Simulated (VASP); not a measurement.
# MoRh (P-6m2) in VASP: single point with r2SCAN

Aim: the single point of MoRh with r2SCAN.

Everything below comes from runs of VASP 6.6.1. Logs are shortened: lines on timing, memory, paths and dates and some standing lists are left out, and cuts for length are marked.

## (1) The cell of the first run

Symmetry: P-6m2, No. 187, hexagonal system. The conventional cell has a = 2.756 Å, b = 2.756 Å, c = 4.411 Å, α = 90.00°, β = 90.00°, γ = 120.00°. Mo (site symmetry -6m2) has 6 Rh at 2.72 Å and 6 Mo at 2.76 Å within 3.6 Å. Within 3.6 Å of Rh (site symmetry -6m2) lie 6 Mo at 2.72 Å and 6 Rh at 2.76 Å.

## (2) Single point, r2SCAN

POSCAR reads:

```
MoRh
1.0
    2.7560448360      0.0000000000      0.0000000000
   -1.3780224180      2.3868048419      0.0000000000
    0.0000000000      0.0000000000      4.4113978326
Mo Rh
1 1
Direct
    0.0000000000      0.0000000000      0.5000000000
    0.3333333333      0.6666666667      0.0000000000
```

INCAR.step1 reads:

```
ALGO     = Normal         # electronic algorithm
EDIFF    = 1E-5           # SCF threshold, eV
ENCUT    = 550            # plane-wave cutoff, eV
GGA      = PE             # functional
GGA_COMPAT= F            
ISMEAR   = 0              # smearing method
LASPH    = T              # aspherical terms in the spheres
LCHARG   = F              # write CHGCAR
LREAL    = F              # projectors in reciprocal space
LWAVE    = T              # write WAVECAR
NBANDS   = 22             # bands
NELM     = 120            # most SCF steps
PREC     = Accurate       # precision mode
SIGMA    = 0.1            # smearing width, eV
```

INCAR.step2 reads:

```
ALGO     = Normal         # electronic algorithm
EDIFF    = 1E-6           # SCF threshold, eV
ENCUT    = 550            # plane-wave cutoff, eV
GGA_COMPAT= F            
ISIF     = 2              # what is computed and relaxed
ISMEAR   = 0              # smearing method
ISTART   = 1            
LASPH    = T              # aspherical terms in the spheres
LCHARG   = F              # write CHGCAR
LMIXTAU  = T            
LREAL    = F              # projectors in reciprocal space
LWAVE    = F              # write WAVECAR
METAGGA  = R2SCAN         # meta-GGA
NBANDS   = 22             # bands
NELM     = 120            # most SCF steps
PREC     = Accurate       # precision mode
SIGMA    = 0.1            # smearing width, eV
```

KPOINTS reads:

```
k-points
0
Gamma
  6 6 4
```

Potentials or basis: VASP PAW PBE potentials, release 64 (Mo_sv, Rh_pv).

Run with:

```
cat potpaw_PBE.64/Mo_sv/POTCAR potpaw_PBE.64/Rh_pv/POTCAR > POTCAR
cp INCAR.step1 INCAR
mpirun -np 1 vasp_std > vasp.out
cp INCAR.step2 INCAR
mpirun -np 1 vasp_std > vasp.out
```

OUTCAR:

```text
EDIFF = 1E-6
   ENCUT = 550
   ISIF = 2
   ISMEAR = 0
   ISTART = 1
   LASPH = T
   LREAL = F
   METAGGA = R2SCAN
   NELM = 120
   PREC = Accurate

 ion  position               nearest neighbor table
   1  0.000  0.000  0.500-   2 2.72   2 2.72   2 2.72   2 2.72   2 2.72   2 2.72
   2  0.333  0.667  0.000-   1 2.72   1 2.72   1 2.72   1 2.72   1 2.72   1 2.72

  LATTYP: Found a hexagonal cell.
 ALAT       =     2.7560448360
 C/A-ratio  =     1.6006262942

  Lattice vectors:

 A1 = (   2.7560448360,   0.0000000000,   0.0000000000)
 A2 = (  -1.3780224180,   2.3868048419,   0.0000000000)
 A3 = (   0.0000000000,   0.0000000000,   4.4113978326)

Analysis of symmetry for initial positions (statically):
=====================================================================
 Subroutine PRICEL returns:
 Original cell was already a primitive cell.

 Routine SETGRP: Setting up the symmetry group for a
 hexagonal supercell.

 Subroutine GETGRP returns: Found 12 space group operations
 (whereof 12 operations were pure point group operations)
 out of a pool of 24 trial point group operations.

The static configuration has the point symmetry D_3h.

Analysis of symmetry for dynamics (positions and initial velocities):
=====================================================================
 Subroutine PRICEL returns:
 Original cell was already a primitive cell.

 Routine SETGRP: Setting up the symmetry group for a
 hexagonal supercell.

 Subroutine GETGRP returns: Found 12 space group operations
 (whereof 12 operations were pure point group operations)
 out of a pool of 24 trial point group operations.

The dynamic configuration has the point symmetry D_3h.

 Subroutine INISYM returns: Found 12 space group operations
 (whereof 12 operations are pure point group operations),
 and found     1 'primitive' translations

----------------------------------------------------------------------------------------

                                     Primitive cell

  volume of cell :      29.0188

  direct lattice vectors                    reciprocal lattice vectors
     2.756044836  0.000000000  0.000000000     0.362838800  0.209485079  0.000000000
    -1.378022418  2.386804842  0.000000000     0.000000000  0.418970157  0.000000000
     0.000000000  0.000000000  4.411397833     0.000000000  0.000000000  0.226685517

  length of vectors
     2.756044836  2.756044836  4.411397833     0.418970157  0.418970157  0.226685517

  position of ions in fractional coordinates (direct lattice)
     0.000000000  0.000000000  0.500000000
     0.333333333  0.666666667  0.000000000

  ion indices of the primitive-cell ions
   primitive index   ion index
                 1           1
                 2           2

----------------------------------------------------------------------------------------

 KPOINTS: k-points

Automatic generation of k-mesh.
 Grid dimensions read from file:
 generate k-points for:    6    6    4

 Generating k-lattice:

  Cartesian coordinates                     Fractional coordinates (reciprocal lattice)
     0.060473133  0.034914180  0.000000000     0.166666667  0.000000000  0.000000000
     0.000000000  0.069828360  0.000000000     0.000000000  0.166666667  0.000000000
     0.000000000  0.000000000  0.056671379     0.000000000  0.000000000  0.250000000

  Length of vectors
     0.069828360  0.069828360  0.056671379

  Shift w.r.t. Gamma in fractional coordinates (k-lattice)
     0.000000000  0.000000000  0.000000000

 Subroutine IBZKPT returns following result:
 ===========================================

 Found     21 irreducible k-points:

 Following reciprocal coordinates:
            Coordinates               Weight
  0.000000  0.000000  0.000000      1.000000
  0.166667 -0.000000  0.000000      6.000000
  0.333333 -0.000000  0.000000      6.000000
  0.500000 -0.000000  0.000000      3.000000
  0.166667  0.166667  0.000000      6.000000
  0.333333  0.166667  0.000000     12.000000
[... 13 lines left out ...]
  0.333333  0.166667  0.500000     12.000000
  0.333333  0.333333  0.500000      2.000000
   k-points           NKPTS =     21   k-points in BZ     NKDIM =     21   number of bands    NBANDS=     22
   number of dos      NEDOS =    301   number of ions     NIONS =      2
   total plane-waves  NPLWV =  20736
   dimension x,y,z NGX =    24 NGY =   24 NGZ =   36
   dimension x,y,z NGXF=    48 NGYF=   48 NGZF=   72
   ions per type =               1   1
   NGX,Y,Z   is equivalent  to a cutoff of  14.48, 14.48, 13.57 a.u.
   NGXF,Y,Z  is equivalent  to a cutoff of  28.95, 28.95, 27.13 a.u.
 SYSTEM =  unknown system
   PREC   = accura    normal or accurate (medium, high low for compatibility)
   ISTART =      1    job   : 0-new  1-cont  2-samecut
   ICHARG =      0    charge: 1-file 2-atom 10-const
   ISPIN  =      1    spin polarized calculation?
   LNONCOLLINEAR =      F non collinear calculations
   LSORBIT =      F    spin-orbit coupling
   LASPH  =      T    aspherical Exc in radial PAW
   ENCUT  =  550.0 eV  40.42 Ry    6.36 a.u.   5.27  5.27  8.44*2*pi/ulx,y,z
   NELM   =    120;   NELMIN=  2; NELMDL=  0     # of ELM steps
   EDIFF  = 0.1E-05   stopping-criterion for ELM
   LREAL  =      F    real-space projection
   EDIFFG = 0.1E-04   stopping-criterion for IOM
   NSW    =      0    number of steps for IOM
   IBRION =     -1    ionic relax: 0-MD 1-quasi-New 2-CG
   NFREE  =      0    steps in history (QN), initial steepest desc. (CG)
   ISIF   =      2    stress and relaxation
   ISYM   =      2    0-nonsym 1-usesym 2-fastsym
   POTIM  = 0.5000    time-step for ionic-motion
   TEBEG  =    0.0;   TEEND  =   0.0 temperature during run
   PSTRESS=    0.0 pullay stress
   NELECT =      29.0000    total number of electrons
   NUPDOWN=      -1.0000    fix difference up-down
   EMIN   =  10.00;   EMAX   =-10.00  energy-range for DOS
   EFERMI =   0.00;   METHOD = LEGACY
   ISMEAR =     0;   SIGMA  =   0.10  broadening in eV -4-tet -1-fermi 0-gaus
   EFERMI_NEDOS =   21; number of points for ismear=-14 and -15
   IALGO  =     38    algorithm
   IMIX   =      4    mixing-type and parameters
     AMIX     =   0.40;   BMIX     =  1.00
     AMIX_MAG =   1.60;   BMIX_MAG =  1.00
  volume/ion in A,a.u.               =      14.51        97.91
  Fermi-wavevector in a.u.,A,eV,Ry     =   1.636745  3.093000 36.449113  2.678934
  Thomas-Fermi vector in A             =   2.728000
   LORBIT       =      0    0 simple, 1 ext, 2 COOP (PROOUT), +10 PAW based schemes
   METAGGA = R2SCAN    functional components
   LHFCALC =     F    Hartree Fock is set to
   AEXX    =    0.0000 exact exchange contribution
   IVDW    =     0    specifies the selected vdW correction
   LEPSILON=     F    determine dielectric tensor
   LRPA    =     F    only Hartree local field effects (RPA)
 non-spin polarized calculation
 Gauss-broadening in eV      SIGMA  =   0.10
  energy-cutoff  :      550.00
  volume of cell :       29.02
 maximum number of plane-waves:       861
 NGX is ok and might be reduce to    24
   NGX = 11   NGY = 11   NGZ = 17

 number of electron      29.0000000 magnetization

 Free energy of the ion-electron system (eV)
  ---------------------------------------------------
  ext. energy  EPLUGINS =         0.00000000
  ---------------------------------------------------
  free energy    TOTEN  =       -50.39729561 eV

  energy without entropy =      -50.39215274  energy(sigma->0) =      -50.39472417

 E-fermi :  12.1150     XC(G=0): -14.9944

 val. band max:       12.0294967025   @ k =   0.3333  -0.0000   0.2500
 cond. band min:      12.1611954620   @ k =   0.0000   0.0000   0.2500
 fundamental gap:      0.1316987595
 Fermi energy:        12.1150305349

 k-point     1 :       0.0000    0.0000    0.0000
  band No.  band energies     occupation
      1     -50.7489      2.00000
      2     -35.9333      2.00000
      3     -35.4719      2.00000
      4     -35.4719      2.00000
      5     -24.1141      2.00000
      6     -23.3503      2.00000
[... 14 lines left out ...]
     21      26.8036      0.00000
     22      29.5990      0.00000

 k-point     2 :       0.1667   -0.0000    0.0000
  band No.  band energies     occupation
      1     -50.6940      2.00000
      2     -35.9129      2.00000
      3     -35.5915      2.00000
      4     -35.5008      2.00000
      5     -24.0721      2.00000
      6     -23.7038      2.00000
[... 14 lines left out ...]
     21      28.3920      0.00000
     22      30.3088      0.00000

 k-point     3 :       0.3333   -0.0000    0.0000
  band No.  band energies     occupation
      1     -50.5825      2.00000
      2     -35.8720      2.00000
      3     -35.8264      2.00000
      4     -35.5582      2.00000
      5     -24.3766      2.00000
      6     -23.9866      2.00000
[... 14 lines left out ...]
     21      24.2051      0.00000
     22      27.8005      0.00000

 k-point     4 :       0.5000   -0.0000    0.0000
  band No.  band energies     occupation
      1     -50.5257      2.00000
      2     -35.9417      2.00000
      3     -35.8515      2.00000
      4     -35.5867      2.00000
      5     -24.6981      2.00000
      6     -23.9431      2.00000
[... 14 lines left out ...]
     21      24.0313      0.00000
     22      25.6250      0.00000

 k-point     5 :       0.1667    0.1667    0.0000
  band No.  band energies     occupation
      1     -50.6106      2.00000
      2     -35.8822      2.00000
      3     -35.7459      2.00000
      4     -35.5668      2.00000
      5     -24.1466      2.00000
      6     -24.0081      2.00000
[... 342 lines left out ...]
 k-point    19 :       0.1667    0.1667    0.5000
  band No.  band energies     occupation
      1     -50.6115      2.00000
      2     -35.8752      2.00000
      3     -35.7494      2.00000
      4     -35.5666      2.00000
      5     -24.1370      2.00000
      6     -24.0232      2.00000
[... 14 lines left out ...]
     21      28.5161      0.00000
     22      29.0464      0.00000

 k-point    20 :       0.3333    0.1667    0.5000
  band No.  band energies     occupation
      1     -50.5256      2.00000
      2     -35.8876      2.00000
      3     -35.8542      2.00000
      4     -35.6484      2.00000
      5     -24.5174      2.00000
      6     -23.9331      2.00000
[... 14 lines left out ...]
     21      25.3416      0.00000
     22      27.1122      0.00000

 k-point    21 :       0.3333    0.3333    0.5000
  band No.  band energies     occupation
      1     -50.4969      2.00000
      2     -35.8470      2.00000
      3     -35.8106      2.00000
      4     -35.8000      2.00000
      5     -24.2962      2.00000
      6     -24.2857      2.00000
[... 14 lines left out ...]
     21      24.1052      0.00000
     22      24.3113      0.00000

------------------------ aborting loop because EDIFF is reached ----------------------------------------

  FORCE on cell =-STRESS in cart. coord.  units (eV):
  Direction    XX          YY          ZZ          XY          YZ          ZX
  --------------------------------------------------------------------------------------
  -------------------------------------------------------------------------------------
  Total        0.2220174      0.2220174      0.2305215     -0.0000000     -0.0000000      0.0000000
  in kB       12.2579621     12.2579621     12.7274864     -0.0000000     -0.0000000      0.0000000
  external PRESSURE =      12.4144702 kB  Pullay stress =       0.0000000 kB

 VOLUME and BASIS-vectors are now :
 -----------------------------------------------------------------------------
  energy-cutoff  :      550.00
  volume of cell :       29.02
      direct lattice vectors                 reciprocal lattice vectors
     2.756044836  0.000000000  0.000000000     0.362838800  0.209485079  0.000000000
    -1.378022418  2.386804842  0.000000000     0.000000000  0.418970157  0.000000000
     0.000000000  0.000000000  4.411397833     0.000000000  0.000000000  0.226685517

 POSITION                                       TOTAL-FORCE (eV/Angst)
 -----------------------------------------------------------------------------------
      0.00000      0.00000      2.20570        -0.000000      0.000000      0.000000
     -0.00000      1.59120      0.00000         0.000000      0.000000      0.000000
 -----------------------------------------------------------------------------------
    total drift:                                0.000000     -0.000000     -0.000000

  FREE ENERGIE OF THE ION-ELECTRON SYSTEM (eV)
  ---------------------------------------------------
  free  energy   TOTEN  =       -50.3972956052 eV

  energy  without entropy=      -50.3921527412  energy(sigma->0) =      -50.39472417
```

Run time: 37 s. Hardware: 1 thread of Intel Xeon 8481C, shared host; peak memory 0.17 GiB.

Results:

```yaml
Free_energy: -50.3973 eV
Pressure: 1.2 GPa
Band_gap_on_the_k_mesh: zero (an odd number of electrons rules out a gap without spin polarisation)
```

Levels at points of the mesh, in eV from the Fermi level:
```csv
k point,band 12,band 13,band 14,band 15,band 16,band 17,band 18,band 19
"(0.00, 0.00, 0.00)",-1.94,-1.32,-1.32,-0.54,-0.54,1.49,2.84,2.84
"(0.50, 0.00, 0.00)",-1.62,-1.54,-0.69,0.71,3.11,4.40,4.60,7.40
"(0.00, 0.00, 0.50)",-2.70,-1.93,-1.93,-1.59,0.62,0.62,2.74,2.74
"(0.50, 0.00, 0.50)",-1.61,0.27,0.55,1.26,1.86,3.45,4.52,4.62
```

Caveat: the k points lie up to 0.44 Å⁻¹ apart, too coarse for converged energies and pressures of a metal; the PAW data sets were made with another functional, which shifts forces and pressure a little.

The gap in the log of VASP goes by the Fermi energy; the results here count the filled bands.